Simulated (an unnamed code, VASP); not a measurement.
# B2O3 (glassy B2O3) in two plane-wave programs

Aim: how closely do two programs agree when they are given the same cell, functional and k mesh? Of the first pair: The structure shown is the start of the unnamed-code relaxation below; VASP solves that cell, so the two are compared at the walk's first step.

Program: the unnamed code. Level of theory: plane waves, with VASP 6.6.1 beside it; r2SCAN. Results are calculated unless marked as measured.

### Step 1. The starting structure

The cell holds 130 atoms: 52 B and 78 O. Cell: a = 11.435 Å, b = 11.435 Å, c = 11.435 Å, α = 90.0°, β = 90.0°, γ = 90.0°. As first built, before any earlier steps moved the atoms or strained the cell (in the runner's words): 130 atoms (52 B, 78 O) placed at random at 1.93 g/cm^3, melted at 3000 K for 20 ps at fixed volume with the Buckingham and Coulomb pair potential of Guillot and Sator (Geochim. Cosmochim. Acta 71, 1249 (2007)) with the boron terms of Wang et al. (J. Non-Cryst. Solids 498, 294 (2018)). Quenched from 3000 K to 300 K at 20 K/ps and fixed volume, held 10 ps at zero pressure.

### Step 2. The unnamed code: relaxation, r2SCAN

The unnamed code runs on its default PAW (the set named soft_2) files.

The two programs are compared at the cell with which this relaxation starts, whose forces are those of its first step.

File input.yaml:

```yaml
crystal:
  lattice:
    - [11.43473, 0.0, 0.0]
    - [0.0, 11.43473, 0.0]
    - [0.0, 0.0, 11.43473]
  atoms:
    - { symbol: B, position: [0.53157, 0.69807, 0.9428] }
    - { symbol: B, position: [0.41129, 0.26164, 0.58626] }
    - { symbol: B, position: [0.25368, 0.58442, 0.52207] }
    - { symbol: B, position: [0.73033, 0.25483, 0.9131] }
    - { symbol: B, position: [0.14759, 0.15471, 0.22278] }
    - { symbol: B, position: [0.92768, 0.71579, 0.02254] }
    - { symbol: B, position: [0.8754, 0.60417, 0.4288] }
    - { symbol: B, position: [0.73578, 0.30276, 0.37642] }
    - { symbol: B, position: [0.61278, 0.9693, 0.81737] }
    - { symbol: B, position: [0.29434, 0.79631, 0.61311] }
    - { symbol: B, position: [0.80573, 0.47371, 0.87691] }
    - { symbol: B, position: [0.39316, 0.40672, 0.19874] }
    - { symbol: B, position: [0.07799, 0.38628, 0.21321] }
    - { symbol: B, position: [0.6718, 0.41565, 0.17052] }
    - { symbol: B, position: [0.86299, 0.09427, 0.36326] }
    - { symbol: B, position: [0.52931, 0.03542, 0.21778] }
    - { symbol: B, position: [0.00802, 0.37137, 0.94091] }
    - { symbol: B, position: [0.43708, 0.04875, 0.94767] }
    - { symbol: B, position: [0.00376, 0.98661, 0.8044] }
    - { symbol: B, position: [0.14312, 0.80065, 0.35249] }
    - { symbol: B, position: [0.97275, 0.14366, 0.98168] }
    - { symbol: B, position: [0.91886, 0.91823, 0.23024] }
    - { symbol: B, position: [0.57325, 0.81924, 0.15] }
    - { symbol: B, position: [0.19616, 0.37269, 0.58238] }
    - { symbol: B, position: [0.45348, 0.08024, 0.42905] }
    - { symbol: B, position: [0.71159, 0.09662, 0.08614] }
    - { symbol: B, position: [0.10164, 0.01017, 0.40868] }
    - { symbol: B, position: [0.07556, 0.96671, 0.08021] }
    - { symbol: B, position: [0.36462, 0.7729, 0.29825] }
    - { symbol: B, position: [0.26062, 0.67339, 0.89793] }
[... 94 atom lines left out ...]
    - { symbol: O, position: [0.099, 0.32128, 0.63843] }
    - { symbol: O, position: [0.76868, 0.56968, 0.81298] }
    - { symbol: O, position: [0.01343, 0.89694, 0.15765] }
    - { symbol: O, position: [0.96886, 0.26192, 0.97454] }
    - { symbol: O, position: [0.09543, 0.02282, 0.73624] }
    - { symbol: O, position: [0.81487, 0.87275, 0.59238] }
kpoints:
  mp_grid: { grid: [1, 1, 1] }
hamiltonian:
  xc: r2scan
scf:
  occupations: { method: fixed }
output:
  forces: true
relax:
  f_tol: 0.05
  max_steps: 150
  cell: {}
```

Started as:

```
$ dft run input.yaml --threads 4 --pin off --max-ram 8192MiB --backend cpu --events-out ev --progress --plain --runs-dir out
```

Numbers of over 12 decimals in the logs are rounded to 6 here.

The program printed:

```text
Engine: dft, x86_64-unknown-linux-gnu
Pseudopotentials: kind: paw
Pseudopotential: B, paw, valence charge 3, recommended cutoff 500 eV (meta_gga), B.paw
Pseudopotential: O, paw, valence charge 6, recommended cutoff 500 eV (meta_gga), O.paw
Functional definition: r2SCAN
  parameter k0 = 0.174
  parameter k1 = 0.065
  parameter a1 = 4.9479
  exchange = r2scan_x(k0 = k0, k1 = k1, a1 = a1)
  correlation = r2scan_c
Crystal: 130 atoms, lattice volume = 1495.126 Å³
Basis set: ecut = 500 eV, 37993 PW (Γ), exchange–correlation on 360×360×360 points (64 copies of the dense FFT grid, shifted against one another)
Bands: 442, of which v1, the nominal top of the filled ones, is band 312 counted from 1 (311 counted from 0)
Symmetry: 1 space group operations
Space group: P1 (ITA 1), of the structure as read, at distance tolerance 1.1e-4 Å
k-points: 1
Non-local potential: B, projectors of the file, l = 0: 2, l = 1: 2, l = 2: 1
Non-local potential: O, projectors of the file, l = 0: 2, l = 1: 2, l = 2: 1
PAW form: soft (Blöchl's): semilocal exchange-correlation on the pseudo side does not see the compensation charge
PAW frozen core: B, regenerated for the run's functional (the file was generated under x = pbe(κ = 0.804, μ = 0.219515), c = pbe(β = 0.066725))
PAW frozen core: O, regenerated for the run's functional (the file was generated under x = pbe(κ = 0.804, μ = 0.219515), c = pbe(β = 0.066725))
PAW one-centre angular grid: B, 302 points (default); XC on 160 Gauss nodes
PAW one-centre angular grid: O, 302 points (default); XC on 160 Gauss nodes
Initial density: superposition of atomic densities (neutral atoms: chi_scale 0, normalization atom), corrected by the library's trained network
Initial wavefunctions: pseudopotential atomic-orbital guess
Functional: x = r2scan, c = r2scan; τ floored in thin density (d = 2e-4 eV/Å³)
SCF iter   1: F=—  HF=-52587.002200 eV  |F-HF|=—  |Δ(HF+E_count)|=         —  Δρ=9.02e-3  dr2=1.08e0  dr2_τ=1.34e1  ethr=1.77e-3  ⟨swp⟩=6.0  Hψ=1427  notcnv=0  defer=128
preconditioner: auto → Resta (q_TF=auto, 2.359 Å⁻¹)  ε∞=2.8  [insulator: Δε(μ)=5.754 eV  Ē_g=18.042 eV  n_scr=340 (ndim 8)  ℏωp=24.0 eV  f_vac=0.181  ε∞_Penn≈2.8]
SCF iter   2: F=—  HF=-52591.031822 eV  |F-HF|=—  |Δ(HF+E_count)|=    4.03e0  Δρ=5.22e-3  dr2=2.54e-1  dr2_τ=2.28e-2  ethr=1.73e-4  ⟨swp⟩=3.0  Hψ=767  notcnv=0  defer=128
SCF iter   3: F=—  HF=-52591.003857 eV  |F-HF|=—  |Δ(HF+E_count)|=   2.80e-2  Δρ=1.06e-3  dr2=1.47e-2  dr2_τ=3.67e-3  ethr=4.07e-5  ⟨swp⟩=4.0  Hψ=528  notcnv=0  defer=94
automatic band count: iteration 3 solves 408 bands in place of 442: the levels show a gap, and the empty bands left out lie too high to hold charge; the band table lists the bands solved (type scf.n_extra_bands for more)
SCF iter   4: F=—  HF=-52591.005080 eV  |F-HF|=—  |Δ(HF+E_count)|=   1.22e-3  Δρ=2.85e-4  dr2=7.99e-4  dr2_τ=1.34e-4  ethr=2.35e-6  ⟨swp⟩=3.0  Hψ=631  notcnv=0  defer=94
SCF iter   5: F=—  HF=-52591.005383 eV  |F-HF|=—  |Δ(HF+E_count)|=   3.03e-4  Δρ=1.30e-4  dr2=2.15e-4  dr2_τ=2.61e-5  ethr=1.28e-7  ⟨swp⟩=2.0  Hψ=628  notcnv=0  defer=94
SCF iter   6: F=—  HF=-52591.005460 eV  |F-HF|=—  |Δ(HF+E_count)|=   7.74e-5  Δρ=3.86e-5  dr2=2.53e-5  dr2_τ=1.80e-6  ethr=3.45e-8  ⟨swp⟩=2.0  Hψ=572  notcnv=0  defer=94
SCF iter   7: F=—  HF=-52591.009445 eV  |F-HF|=—  |Δ(HF+E_count)|=   3.98e-3  Δρ=1.35e-5  dr2=2.60e-6  dr2_τ=2.06e-7  ethr=4.06e-9  ⟨swp⟩=2.0  Hψ=719  notcnv=0  defer=94
SCF iter   8: F=—  HF=-52591.009447 eV  |F-HF|=—  |Δ(HF+E_count)|=   1.85e-6  Δρ=7.26e-6  dr2=6.50e-7  dr2_τ=5.99e-8  ethr=4.16e-10  ⟨swp⟩=2.0  Hψ=625  notcnv=0  defer=94
SCF iter   9: F=-52591.009447 eV  HF=-52591.009447 eV  |F-HF|=5.41e-8  |Δ(HF+E_count)|=   1.26e-7  Δρ=1.43e-6  dr2=3.22e-8  dr2_τ=2.60e-9  ethr=1.60e-11  ⟨swp⟩=3.0  Hψ=1383  notcnv=0
SCF 1 converged in 9 iterations: F = -52591.009447 eV  dr2 = 3.22e-8
  greatest PAW one-centre occupation: 0.869 electrons in one spin orbital (limit 2), on the O atom at site 126 (counted from 0), in its partial waves of l = 0
relax step   1: F+E_penalty+E_count = -52591.00944687 eV  Δ(F+E_penalty+E_count) = +0.000e0 eV  max|allowed force component| = 3.595e0 eV/Å  Δτ_max = 0.0000 Å  P = -13.971 GPa  Ω = 1495.126 Å³  (9 SCF iters, dr2 threshold 1.00e-7 eV, accepted)
Crystal: 130 atoms, lattice volume = 1435.383 Å³
Basis set: ecut = 500 eV, 36447 PW (Γ), exchange–correlation on 360×360×360 points (64 copies of the dense FFT grid, shifted against one another)
Initial density: handed on by an earlier stage of this run
Initial wavefunctions: those handed on with the density
iter 1 solved again at ethr=3.40e-4 eV; its pass at ethr=3.10e-3 eV (dr2=2.12e0 eV) is discarded
SCF iter   1: F=—  HF=-52601.459109 eV  |F-HF|=—  |Δ(HF+E_count)|=         —  Δρ=1.53e-2  dr2=2.09e0  dr2_τ=8.98e0  ethr=3.40e-4  ⟨swp⟩=2.0  Hψ=1450  notcnv=0  defer=92
[...]
- { symbol: B, position: [0.209186, 0.329914, 0.624752] }
    - { symbol: B, position: [0.494204, 0.116334, 0.445999] }
    - { symbol: B, position: [0.695966, 0.106354, 0.047572] }
    - { symbol: B, position: [0.133196, 0.030244, 0.399468] }
    - { symbol: B, position: [0.051139, 0.943993, 0.076027] }
    - { symbol: B, position: [0.382062, 0.759595, 0.348038] }
    - { symbol: B, position: [0.263979, 0.663339, 0.974249] }
    - { symbol: B, position: [0.066883, 0.624664, 0.293331] }
    - { symbol: B, position: [0.653414, 0.443943, 0.528553] }
    - { symbol: B, position: [0.860901, 0.176093, 0.679798] }
    - { symbol: B, position: [0.739121, 0.763104, 0.276706] }
    - { symbol: B, position: [0.973618, 0.582212, 0.605634] }
    - { symbol: B, position: [0.718398, 0.895772, 0.938537] }
    - { symbol: B, position: [0.349184, 0.597960, 0.180461] }
    - { symbol: B, position: [0.544691, 0.459912, 1.015793] }
    - { symbol: B, position: [0.866326, 0.538828, 0.095194] }
    - { symbol: B, position: [0.505133, 0.885995, 0.484709] }
    - { symbol: B, position: [0.424190, 0.363561, 0.832540] }
    - { symbol: B, position: [1.004283, 0.342300, 0.627130] }
    - { symbol: B, position: [0.225584, 0.432862, 0.903213] }
    - { symbol: B, position: [0.448372, 0.762559, 0.781509] }
    - { symbol: B, position: [0.210868, 0.968016, 0.609123] }
    - { symbol: B, position: [1.001515, 0.750240, 0.765020] }
    - { symbol: B, position: [0.689678, 0.821989, 0.609603] }
    - { symbol: B, position: [0.314876, 0.188921, 0.163859] }
    - { symbol: B, position: [0.735584, 0.593745, 0.687016] }
    - { symbol: B, position: [0.242388, 0.883884, 0.979955] }
    - { symbol: B, position: [0.463525, 0.461233, 0.440800] }
    - { symbol: B, position: [0.808816, 0.991292, 0.548808] }
    - { symbol: O, position: [0.935561, 0.444313, 0.139629] }
    - { symbol: O, position: [0.492294, 0.046603, 0.930621] }
    - { symbol: O, position: [0.874899, 0.081759, 0.595661] }
    - { symbol: O, position: [0.464848, 0.780784, 0.431471] }
    - { symbol: O, position: [0.214766, 0.140270, 0.172934] }
    - { symbol: O, position: [0.642594, 0.131725, 0.155343] }
    - { symbol: O, position: [0.013755, 0.635190, 0.708902] }
    - { symbol: O, position: [0.306259, 0.673186, 0.090723] }
    - { symbol: O, position: [0.454316, 0.889010, 0.783313] }
    - { symbol: O, position: [0.778950, 0.000762529, 0.428070] }
    - { symbol: O, position: [0.719745, 0.202330, -0.024649] }
    - { symbol: O, position: [0.525817, 0.805458, 0.053065] }
    - { symbol: O, position: [0.388916, 0.153597, 0.075642] }
    - { symbol: O, position: [0.478437, 0.412256, 0.327534] }
    - { symbol: O, position: [0.808452, 0.833276, 0.216934] }
    - { symbol: O, position: [0.299026, 0.249607, 0.612727] }
    - { symbol: O, position: [0.633124, 0.756173, 0.233623] }
    - { symbol: O, position: [0.987702, 0.458162, 0.578043] }
    - { symbol: O, position: [0.908444, 0.633285, 0.032578] }
    - { symbol: O, position: [0.607192, 0.391137, 0.097408] }
    - { symbol: O, position: [0.292981, 0.842326, 0.335185] }
    - { symbol: O, position: [0.728114, 0.397755, 0.271032] }
    - { symbol: O, position: [0.391512, 0.701090, 0.692704] }
    - { symbol: O, position: [0.071219, 0.296131, 0.198654] }
[...]
- { symbol: O, position: [0.885009, 0.030011, 0.253645] }
    - { symbol: O, position: [0.357802, 0.472018, 0.482701] }
    - { symbol: O, position: [0.106950, 0.283228, 0.639962] }
    - { symbol: O, position: [0.801823, 0.570155, 0.788429] }
    - { symbol: O, position: [-0.024223, 0.874915, 0.130766] }
    - { symbol: O, position: [0.983640, 0.236716, 0.920846] }
    - { symbol: O, position: [0.169172, 0.010375, 0.719370] }
    - { symbol: O, position: [0.783042, 0.890799, 0.615205] }
```

Elapsed: 11 min, on 4 threads of AMD EPYC 9R45 (Zen 5), shared host; peak memory 4.2 GiB.

The column dr2 measures how far the density is from self-consistency, as an energy; F and HF (Harris–Foulkes) agree once it is small.

### Step 3. VASP: single point, r2SCAN, start cell, pair 1

The same cell, functional and mesh now go to VASP, with its own data sets.

Lines of VASP's logs that name or quote its potential files are left out.

File INCAR:

```
SYSTEM = B2O3
PREC = Accurate
ENCUT = 580
EDIFF = 1E-06
NELM = 120
ISMEAR = 0
SIGMA = 0.01
LREAL = Auto
ALGO = Normal
METAGGA = R2SCAN
LASPH = .TRUE.
NBANDS = 416
LORBIT = 11
LWAVE = .FALSE.
LCHARG = .FALSE.
ISIF = 2
GGA_COMPAT = .FALSE.
EFERMI = MIDGAP
LMIXTAU = .TRUE.
NCORE = 4
```

File POSCAR:

```
B2O3
1.0
   11.4347300000      0.0000000000      0.0000000000
    0.0000000000     11.4347300000      0.0000000000
    0.0000000000      0.0000000000     11.4347300000
B O
52 78
Direct
    0.5315735483      0.6980663295      0.9428031969
    0.4112908656      0.2616415079      0.5862578303
    0.2536832964      0.5844213200      0.5220674209
    0.7303276947      0.2548289291      0.9131042010
    0.1475942152      0.1547128791      0.2227774508
    0.9276825950      0.7157930270      0.0225366056
    0.8754032671      0.6041681789      0.4287989310
    0.7357760087      0.3027618492      0.3764234048
    0.6127822869      0.9693014177      0.8173695400
    0.2943401375      0.7963108880      0.6131058626
    0.8057295625      0.4737059817      0.8769074565
    0.3931618849      0.4067170803      0.1987366558
    0.0779904729      0.3862793437      0.2132101064
    0.6718042315      0.4156460188      0.1705156134
    0.8629937043      0.0942741980      0.3632617473
    0.5293085189      0.0354184139      0.2177838917
    0.0080194285      0.3713686287      0.9409142149
    0.4370807181      0.0487462319      0.9476743220
    0.0037604736      0.9866083414      0.8044002788
    0.1431166280      0.8006485505      0.3524875533
    0.9727470609      0.1436588358      0.9816759993
    0.9188586001      0.9182289394      0.2302371809
    0.5732535880      0.8192410315      0.1499991692
    0.1961567960      0.3726891671      0.5823836680
    0.4534781320      0.0802380117      0.4290525443
    0.7115865438      0.0966179350      0.0861410807
    0.1016377300      0.0101707692      0.4086760247
    0.0755592830      0.9667128126      0.0802117759
    0.3646172669      0.7728997536      0.2982492809
    0.2606183093      0.6733871285      0.8979311274
[... 94 atom lines left out ...]
    0.0989966532      0.3212843679      0.6384322148
    0.7686757798      0.5696767654      0.8129794057
    0.0134327614      0.8969429099      0.1576512957
    0.9688641533      0.2619213571      0.9745398448
    0.0954285759      0.0228164548      0.7362395089
    0.8148683878      0.8727534450      0.5923795315
```

File KPOINTS:

```
Automatic mesh
0
Gamma
1 1 1
0 0 0
```

Potentials, in the order of the species: B and O (PBE family, release 64).

Started as:

```
$ mpirun -np 16 vasp_gam
```

The program printed:

```text
[banner, memory and clock lines left out]
running   16 mpi-ranks, on    1 nodes
[...]
|                                                                             |
|               ----> ADVICE to this user running VASP <----                  |
|                                                                             |
|     You enforced a specific xc type in the INCAR file but a different       |
|     [... a line on the potential file left out ...]
|     I HOPE YOU KNOW WHAT YOU ARE DOING!                                     |
|                                                                             |

 LDA part: xc-table for (None), standard interpolation
 POSCAR, INCAR and KPOINTS ok, starting setup
[...]
entering main loop
       N       E                     dE             d eps       ncg     rms          rms(c)
DAV:   1     0.578439408214E+04    0.57844E+04   -0.40478E+05   840   0.165E+03
DAV:   2    -0.911884274773E+03   -0.66963E+04   -0.63984E+04  1032   0.403E+02
DAV:   3    -0.143733214130E+04   -0.52545E+03   -0.52031E+03   976   0.117E+02
DAV:   4    -0.144699702485E+04   -0.96649E+01   -0.96254E+01   976   0.169E+01
[...]
DAV:  23    -0.115344865978E+04   -0.99058E-05   -0.14721E-05   880   0.108E-02    0.153E-03
DAV:  24    -0.115344866573E+04   -0.59442E-05   -0.21096E-06   616   0.419E-03    0.101E-03
DAV:  25    -0.115344866648E+04   -0.75204E-06   -0.74291E-07   584   0.225E-03
   1 F= -.11534487E+04 E0= -.11534487E+04  d E =0.000000E+00
```

OUTCAR, selected parts (step 3):

```text
  FREE ENERGIE OF THE ION-ELECTRON SYSTEM (eV)
  ---------------------------------------------------
  free  energy   TOTEN  =     -1153.4486664791 eV

  energy  without entropy=    -1153.4486664791  energy(sigma->0) =    -1153.44866648
```

The run ends at a pressure of -13.85 GPa, with forces up to 4.5 eV/Å.

(Continued in part 2 of 2.)

[Lines on the potential files, build, host, timing and source positions are cut from VASP's logs without a mark.]

[Logs are printed without paths, hosts, clocks, repeated set-up lines and the standing remarks that a program may print on its own settings, such as how far it seeks lower states.]

[Hosts, paths, dates, database ids (printed as entryN), source tags and the programs' standing remarks are cut or masked in the printed files.]

[VASP runs that did not converge can be left out without a line of their own.]
